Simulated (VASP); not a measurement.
# Mg24H47 (a cell with a defect) in VASP: further runs

The runs below take Mg24H47 (a cell with a defect) through single point, with HSE06.

Everything below comes from runs of VASP 6.6.1. Logs are shortened: lines on timing, memory, paths and dates and some standing lists are left out, and cuts for length are marked.

**1. The cell of the first run**

The cell holds a defect, 71 atoms: a = 8.954 Å, b = 8.954 Å, c = 9.023 Å, α = 90.00°, β = 90.00°, γ = 90.00°.

**2. Single point, HSE06, collinear spin, zero start**

POSCAR reads:

```
Mg24H47
1.0
    8.9543703100      0.0000000000      0.0000000000
    0.0000000000      8.9543703100      0.0000000000
    0.0000000000      0.0000000000      9.0232221000
Mg H
24 47
Direct
    0.2488398183      0.2493881297      0.1665783598
   -0.0001551970     -0.0005878437      0.0000426533
    0.2491916346      0.2511309849      0.5000412609
   -0.0001446721     -0.0005786033      0.3335421181
    0.2488384958      0.2494142803      0.8334989054
   -0.0001586710     -0.0005782567      0.6665338520
    0.2499414753      0.7493624544      0.1667430402
   -0.0009450326      0.5001321111      0.0000637383
    0.2502738944      0.7490206790      0.5000595259
   -0.0009573439      0.4997947463      0.3333356602
    0.2499154747      0.7493510553      0.8333749147
   -0.0009758513      0.4998350480      0.6667778878
    0.7500265176      0.2492512344      0.1665356195
    0.4991454204      0.0002157171      0.0000570293
    0.7497309172      0.2495619441      0.5000754461
    0.4994610738      0.0002437794      0.3333423965
    0.7500238190      0.2492625350      0.8336158592
    0.4994475486      0.0002599929      0.6667765310
    0.7498370171      0.7504207905      0.1665837298
    0.4997717376      0.4994941639      0.0000850277
    0.7481528249      0.7500839051      0.5000430432
    0.4996489050      0.4996233992      0.3317012985
    0.7498497326      0.7504439780      0.8335102607
    0.4996728042      0.4996160963      0.6684673239
    0.3475428816      0.3464058281      0.0000505397
    0.4015240006      0.0975586530      0.1669613244
    0.1515223195      0.1519283345      0.0000290694
    0.0968064026      0.4021975431      0.1666385822
    0.3459746895      0.3485429622      0.3329294649
    0.4013725170      0.0980303882      0.5000501937
    0.1512944868      0.1524368876      0.3337223394
    0.0950043462      0.4011323747      0.5000676422
    0.3460139040      0.3485206337      0.6671634302
    0.4015345438      0.0975901846      0.8331478531
    0.1513271965      0.1523999589      0.6663594160
    0.0967998115      0.4022112844      0.8334614095
    0.3466184672      0.8482238833      0.0000485516
    0.4020517459      0.5973909622      0.1657995242
    0.1511365560      0.6525753872      0.0000714693
    0.0974463517      0.9017558192      0.1669904934
    0.3480204112      0.8467043410      0.3337605072
    0.1527101500      0.6511337575      0.3337534017
    0.0977584979      0.9013964181      0.5000415189
    0.3479638393      0.8467517942      0.6663685380
    0.4020134152      0.5973545377      0.8343475989
    0.1527121316      0.6511361940      0.6663501456
    0.0973812602      0.9017076907      0.8330950778
    0.8470364118      0.3474275922      0.0000734516
    0.9022237809      0.0972091289      0.1666097252
    0.6519357076      0.1521419303      0.0000783843
    0.5974057347      0.4017826483      0.1666483816
    0.8465159622      0.3476901923      0.3331722989
    0.9019241514      0.0975329076      0.5000414709
    0.6516977025      0.1526352953      0.3331718426
    0.5953243863      0.4038374561      0.5000774129
    0.8465042033      0.3477258101      0.6669816918
    0.9021858223      0.0971858774      0.8334903226
    0.6516967884      0.1526612348      0.6669723772
    0.5974164890      0.4017958839      0.8335311470
    0.8471736113      0.8479002016      0.0000575652
    0.9017507815      0.5977956599      0.1669725518
    0.6529433069      0.6516375648      0.0000354551
    0.5969427085      0.9023465452      0.1666449210
    0.8467268796      0.8480965584      0.3337100286
    0.9013793162      0.5980166857      0.5000445522
    0.6508531904      0.6531769487      0.3329504018
    0.5979982966      0.9041426800      0.5000699959
    0.8466866238      0.8481337865      0.6663557270
    0.9018260833      0.5978914995      0.8331570350
    0.6508818457      0.6531549246      0.6671655134
    0.5969487088      0.9023642239      0.8334513661
```

INCAR.step1 reads:

```
SYSTEM = Mg24H47
PREC = Accurate ; ENCUT = 520
EDIFF = 1E-5 ; ISMEAR = -1
SIGMA = 0.01 ; LREAL = Auto
LASPH = .TRUE. ; NELM = 150
ALGO = Normal ; ISIF = 2
LWAVE = .TRUE. ; LCHARG = .FALSE.
ISPIN = 2 ; MAGMOM = 0 0 0 0 0 0 0 0 0 0 0 0 0 0 0 0 0 0 0 0 0 0 0 0 0 0 0 0 0 0 0 0 0 0 0 0 0 0 0 0 0 0 0 0 0 0 0 0 0 0 0 0 0 0 0 0 0 0 0 0 0 0 0 0 0 0 0 0 0 0 0
LORBIT = 11 ; NUPDOWN = 1.0
NBANDS = 92 ; GGA = PE
LUSENCCL = .FALSE.
```

INCAR.step2 reads:

```
SYSTEM = Mg24H47
PREC = Accurate ; ENCUT = 520
EDIFF = 1E-7 ; ISMEAR = -1
SIGMA = 0.01 ; LREAL = Auto
LASPH = .TRUE. ; NELM = 150
ALGO = Normal ; ISIF = 2
LWAVE = .FALSE. ; LCHARG = .FALSE.
ISPIN = 2 ; MAGMOM = 0 0 0 0 0 0 0 0 0 0 0 0 0 0 0 0 0 0 0 0 0 0 0 0 0 0 0 0 0 0 0 0 0 0 0 0 0 0 0 0 0 0 0 0 0 0 0 0 0 0 0 0 0 0 0 0 0 0 0 0 0 0 0 0 0 0 0 0 0 0 0
LORBIT = 11 ; NUPDOWN = 1.0
GGA = PE ; LHFCALC = .TRUE.
HFSCREEN = 0.2079 ; PRECFOCK = Fast
NBANDS = 92 ; ISTART = 1
LUSENCCL = .FALSE.
```

KPOINTS reads:

```
regular mesh
0
G
  1 1 1
  0 0 0
```

Potentials or basis: VASP PAW PBE potentials, release 64 (Mg, H).

The run is started by

```bash
cat potpaw_PBE.64/Mg/POTCAR potpaw_PBE.64/H/POTCAR > POTCAR
cp INCAR.step1 INCAR
mpirun -np 1 vasp_gam > vasp.out
cp INCAR.step2 INCAR
mpirun -np 1 vasp_gam > vasp.out
```

OUTCAR:

```text
SYSTEM = Mg24H47
   PREC = Accurate
   ENCUT = 520
   EDIFF = 1E-7
   ISMEAR = -1
   LREAL = Auto
   LASPH = .TRUE.
   NELM = 150
   ISIF = 2
   ISPIN = 2
   LORBIT = 11
   NUPDOWN = 1.0
   GGA = PE
   LHFCALC = .TRUE.
   HFSCREEN = 0.2079
   PRECFOCK = Fast
   ISTART = 1

 ion  position               nearest neighbor table
   1  0.249  0.249  0.167-  26 1.93  28 1.93  27 1.94  31 1.95  25 1.95  29 1.95   5 3.01   3 3.01
                             2 3.50   4 3.50  14 3.50  16 3.50  22 3.50  10 3.51   8 3.51  20 3.51
   2  1.000  0.999  0.000-  60 1.93  27 1.93  57 1.95  49 1.95  47 1.95  40 1.95   4 3.01   6 3.01
                            23 3.50   1 3.50   5 3.50  19 3.50  17 3.50  13 3.50  11 3.51   7 3.51
   3  0.249  0.251  0.500-  32 1.93  30 1.93  29 1.95  33 1.95  31 1.95  35 1.95   5 3.01   1 3.01
                            10 3.50  12 3.50  22 3.51  24 3.51   4 3.51   6 3.51  18 3.51  16 3.51
   4  1.000  0.999  0.334-  64 1.93  31 1.93  40 1.95  43 1.95  53 1.95  49 1.95   6 3.00   2 3.01
                             1 3.50  19 3.50  13 3.50  15 3.51   7 3.51   9 3.51  21 3.51   3 3.51
   5  0.249  0.249  0.833-  34 1.93  36 1.93  27 1.94  35 1.95  25 1.95  33 1.95   1 3.01   3 3.01
                             2 3.50   6 3.50  14 3.50  18 3.50  24 3.50  12 3.51   8 3.51  20 3.51
   6  1.000  0.999  0.667-  68 1.93  35 1.93  47 1.95  43 1.95  53 1.95  57 1.95   4 3.00   2 3.01
                            23 3.50   5 3.50  17 3.50  15 3.51  11 3.51   9 3.51  21 3.51   3 3.51
   7  0.250  0.749  0.167-  38 1.93  40 1.93  37 1.95  39 1.95  41 1.95  42 1.95   9 3.01  11 3.01
                            22 3.50  20 3.50  14 3.51   8 3.51   2 3.51   4 3.51  16 3.51  10 3.51
   8  0.999  0.500  0.000-  39 1.93  48 1.93  61 1.95  69 1.95  28 1.95  36 1.95  10 3.01  12 3.01
                            19 3.50  23 3.50  17 3.50  13 3.50  11 3.51   7 3.51   1 3.51   5 3.51
   9  0.250  0.749  0.500-  43 1.93  41 1.94  46 1.94  44 1.94  42 1.95  11 3.01   7 3.01  22 3.50
[... 76 lines left out ...]
  70  0.651  0.653  0.667-  24 1.93  21 1.95  23 1.95
  71  0.597  0.902  0.833-  23 1.93  18 1.95  14 1.95

  LATTYP: Found a simple tetragonal cell.
 ALAT       =     8.9543703100
 C/A-ratio  =     1.0076891828

  Lattice vectors:

 A1 = (   8.9543703100,   0.0000000000,   0.0000000000)
 A2 = (   0.0000000000,   8.9543703100,   0.0000000000)
 A3 = (   0.0000000000,   0.0000000000,   9.0232221000)

Analysis of symmetry for initial positions (statically):
=====================================================================
 Subroutine PRICEL returns:
 Original cell was already a primitive cell.

 Routine SETGRP: Setting up the symmetry group for a
 simple tetragonal supercell.

 Subroutine GETGRP returns: Found  1 space group operations
 (whereof  1 operations were pure point group operations)
 out of a pool of 16 trial point group operations.

The static configuration has the point symmetry C_1 .

[... 295 lines left out ...]

 E-fermi :  -1.3891     XC(G=0):  -7.0706

 val. band max:        1.3643802471   @ k =   0.0000   0.0000   0.0000
 cond. band min:       3.3428405152   @ k =   0.0000   0.0000   0.0000
 fundamental gap:      1.9784602681
 Fermi energy:         1.6225038037

 spin component 1

 k-point     1 :       0.0000    0.0000    0.0000
  band No.  band energies     occupation
      1      -8.4201      1.00000
      2      -6.6430      1.00000
      3      -6.6308      1.00000
      4      -6.6248      1.00000
      5      -6.6185      1.00000
      6      -6.6148      1.00000
[... 51 lines left out ...]
     58       5.2445      0.00000
     59       5.2574      0.00000
 Fermi energy:        -1.3891342027

 spin component 2

 k-point     1 :       0.0000    0.0000    0.0000
  band No.  band energies     occupation
      1      -8.3894      1.00000
      2      -6.6198      1.00000
      3      -6.6169      1.00000
      4      -6.6051      1.00000
      5      -6.5994      1.00000
      6      -6.5977      1.00000
[... 51 lines left out ...]
     58       5.2654      0.00000
     59       5.2719      0.00000
 [bands above 59 left out]

------------------------ aborting loop because EDIFF is reached ----------------------------------------

  FORCE on cell =-STRESS in cart. coord.  units (eV):
  Direction    XX          YY          ZZ          XY          YZ          ZX
  --------------------------------------------------------------------------------------
  -------------------------------------------------------------------------------------
  Total        1.2439711      1.2189534     -2.5930888      0.1920810      0.0001302     -0.0011986
  in kB        2.7547940      2.6993919     -5.7424367      0.4253665      0.0002883     -0.0026544
  external PRESSURE =      -0.0960836 kB  Pullay stress =       0.0000000 kB

 VOLUME and BASIS-vectors are now :
 -----------------------------------------------------------------------------
  energy-cutoff  :      520.00
  volume of cell :      723.49
      direct lattice vectors                 reciprocal lattice vectors
     8.954370310  0.000000000  0.000000000     0.111677311  0.000000000  0.000000000
     0.000000000  8.954370310  0.000000000     0.000000000  0.111677311  0.000000000
     0.000000000  0.000000000  9.023222100     0.000000000  0.000000000  0.110825156

 POSITION                                       TOTAL-FORCE (eV/Angst)
 -----------------------------------------------------------------------------------
      2.22820      2.23311      1.50307         0.000269      0.005603      0.003650
      8.95298      8.94911      0.00038         0.002086     -0.002470      0.000210
      2.23135      2.24872      4.51198         0.002020      0.005643      0.000222
      8.95307      8.94919      3.00962        -0.000710      0.001580      0.002682
      2.22819      2.23335      7.52085         0.000408      0.005056     -0.003361
      8.95295      8.94919      6.01428        -0.000329      0.001671     -0.002028
[... 63 lines left out ...]
      5.82824      5.84859      6.01998         0.006241      0.004455      0.000637
      5.34530      8.08010      7.52042        -0.004517      0.006605      0.002528
 -----------------------------------------------------------------------------------
    total drift:                               -0.025151     -0.003974     -0.002782

  FREE ENERGIE OF THE ION-ELECTRON SYSTEM (eV)
  ---------------------------------------------------
  free  energy   TOTEN  =      -234.1264657368 eV

  energy  without entropy=     -234.1264657368  energy(sigma->0) =     -234.12646574

 total charge

# of ion       s       p       d       tot
------------------------------------------
    1        0.146   0.155   0.041   0.342
    2        0.146   0.155   0.041   0.342
    3        0.145   0.154   0.041   0.340
    4        0.146   0.154   0.041   0.341
    5        0.146   0.155   0.041   0.342
    6        0.146   0.154   0.041   0.341
[... 63 lines left out ...]
   70        0.576   0.002   0.000   0.578
   71        0.578   0.002   0.000   0.580
--------------------------------------------------
tot         30.691   3.773   0.973  35.437

 magnetization (x)

# of ion       s       p       d       tot
------------------------------------------
    1        0.001   0.001   0.000   0.002
    2        0.000   0.001   0.000   0.001
    3       -0.000  -0.000   0.000   0.000
    4        0.001  -0.000   0.000   0.001
    5        0.001   0.001   0.000   0.002
    6        0.001  -0.000   0.000   0.001
[... 63 lines left out ...]
   70        0.004   0.000   0.000   0.004
   71       -0.000   0.000   0.000  -0.000
--------------------------------------------------
tot          0.118   0.066   0.014   0.199
```

Wall time 10 min (1 × NVIDIA H100 80GB with 1 thread of AMD EPYC 7R13 (Zen 3), shared host); peak memory 1.6 GiB.

Results:

- Free energy: -234.1265 eV
- Pressure: 0.0 GPa
- Largest force: 0.016 eV/Å
- Net moment: 1.00 μB per cell
- Site moments: Mg +0.00, +0.03, +0.01 (each value once); H +0.00, -0.00, +0.01 (each value once) μB
- Valence electrons inside the program's atomic spheres: Mg 0.34; H 0.58, 0.57 (each value once)

Forces on the atoms (eV/Å):
```
Mg   0.000  0.006  0.004
Mg   0.002 -0.002  0.000
Mg   0.002  0.006  0.000
Mg  -0.001  0.002  0.003
Mg   0.000  0.005 -0.003
Mg   0.000  0.002 -0.002
Mg   0.002 -0.002  0.003
Mg   0.003  0.000  0.000
Mg  -0.011  0.011  0.000
Mg   0.005  0.000  0.004
Mg   0.003 -0.002 -0.004
Mg   0.005 -0.001 -0.004
Mg  -0.003  0.003  0.005
Mg   0.000 -0.004  0.000
Mg   0.001 -0.001  0.000
Mg   0.002 -0.004  0.004
Mg  -0.003  0.003 -0.006
Mg   0.002 -0.004 -0.004
Mg  -0.004  0.000  0.004
Mg   0.001 -0.001  0.000
Mg  -0.006 -0.001  0.000
Mg   0.008 -0.007 -0.012
Mg  -0.004  0.000 -0.004
Mg   0.007 -0.008  0.012
H   -0.006 -0.003  0.000
H    0.005 -0.005 -0.003
H    0.003  0.003  0.000
H   -0.006  0.004 -0.002
H   -0.004 -0.007 -0.001
H    0.005 -0.004  0.000
H    0.006  0.003 -0.003
H   -0.003  0.007  0.000
H   -0.005 -0.007  0.001
H    0.005 -0.006  0.003
H    0.006  0.004  0.004
H   -0.006  0.004  0.002
H   -0.005 -0.007  0.000
H    0.004 -0.005 -0.005
H    0.007  0.004  0.000
H   -0.005  0.005 -0.001
H   -0.005 -0.005 -0.002
H    0.004  0.005 -0.002
H   -0.008  0.008  0.000
H   -0.004 -0.005  0.002
H    0.004 -0.005  0.004
H    0.004  0.005  0.002
H   -0.005  0.005  0.001
H   -0.004 -0.005  0.000
H    0.003 -0.004  0.000
H    0.005  0.004  0.000
H   -0.005  0.005 -0.003
H   -0.006 -0.005  0.002
H    0.005 -0.006  0.000
H    0.004  0.006  0.002
H   -0.009  0.009  0.000
H   -0.006 -0.005 -0.002
H    0.004 -0.004 -0.001
H    0.004  0.006 -0.002
H   -0.005  0.005  0.002
H   -0.003 -0.004  0.000
H    0.006 -0.005 -0.003
H    0.003  0.007  0.000
H   -0.004  0.007 -0.002
H   -0.003 -0.007 -0.003
H    0.003 -0.005  0.000
H    0.006  0.004 -0.001
H   -0.006  0.003  0.000
H   -0.003 -0.007  0.004
H    0.005 -0.006  0.003
H    0.006  0.004  0.001
H   -0.005  0.007  0.003
```

Caveat: the k points lie up to 0.70 Å⁻¹ apart; the PAW data sets were made with another functional, which shifts forces and pressure a little; the total moment is fixed, so each spin has its own Fermi level and the state may be an excited one.

(Part 1 of 2 ends here.)
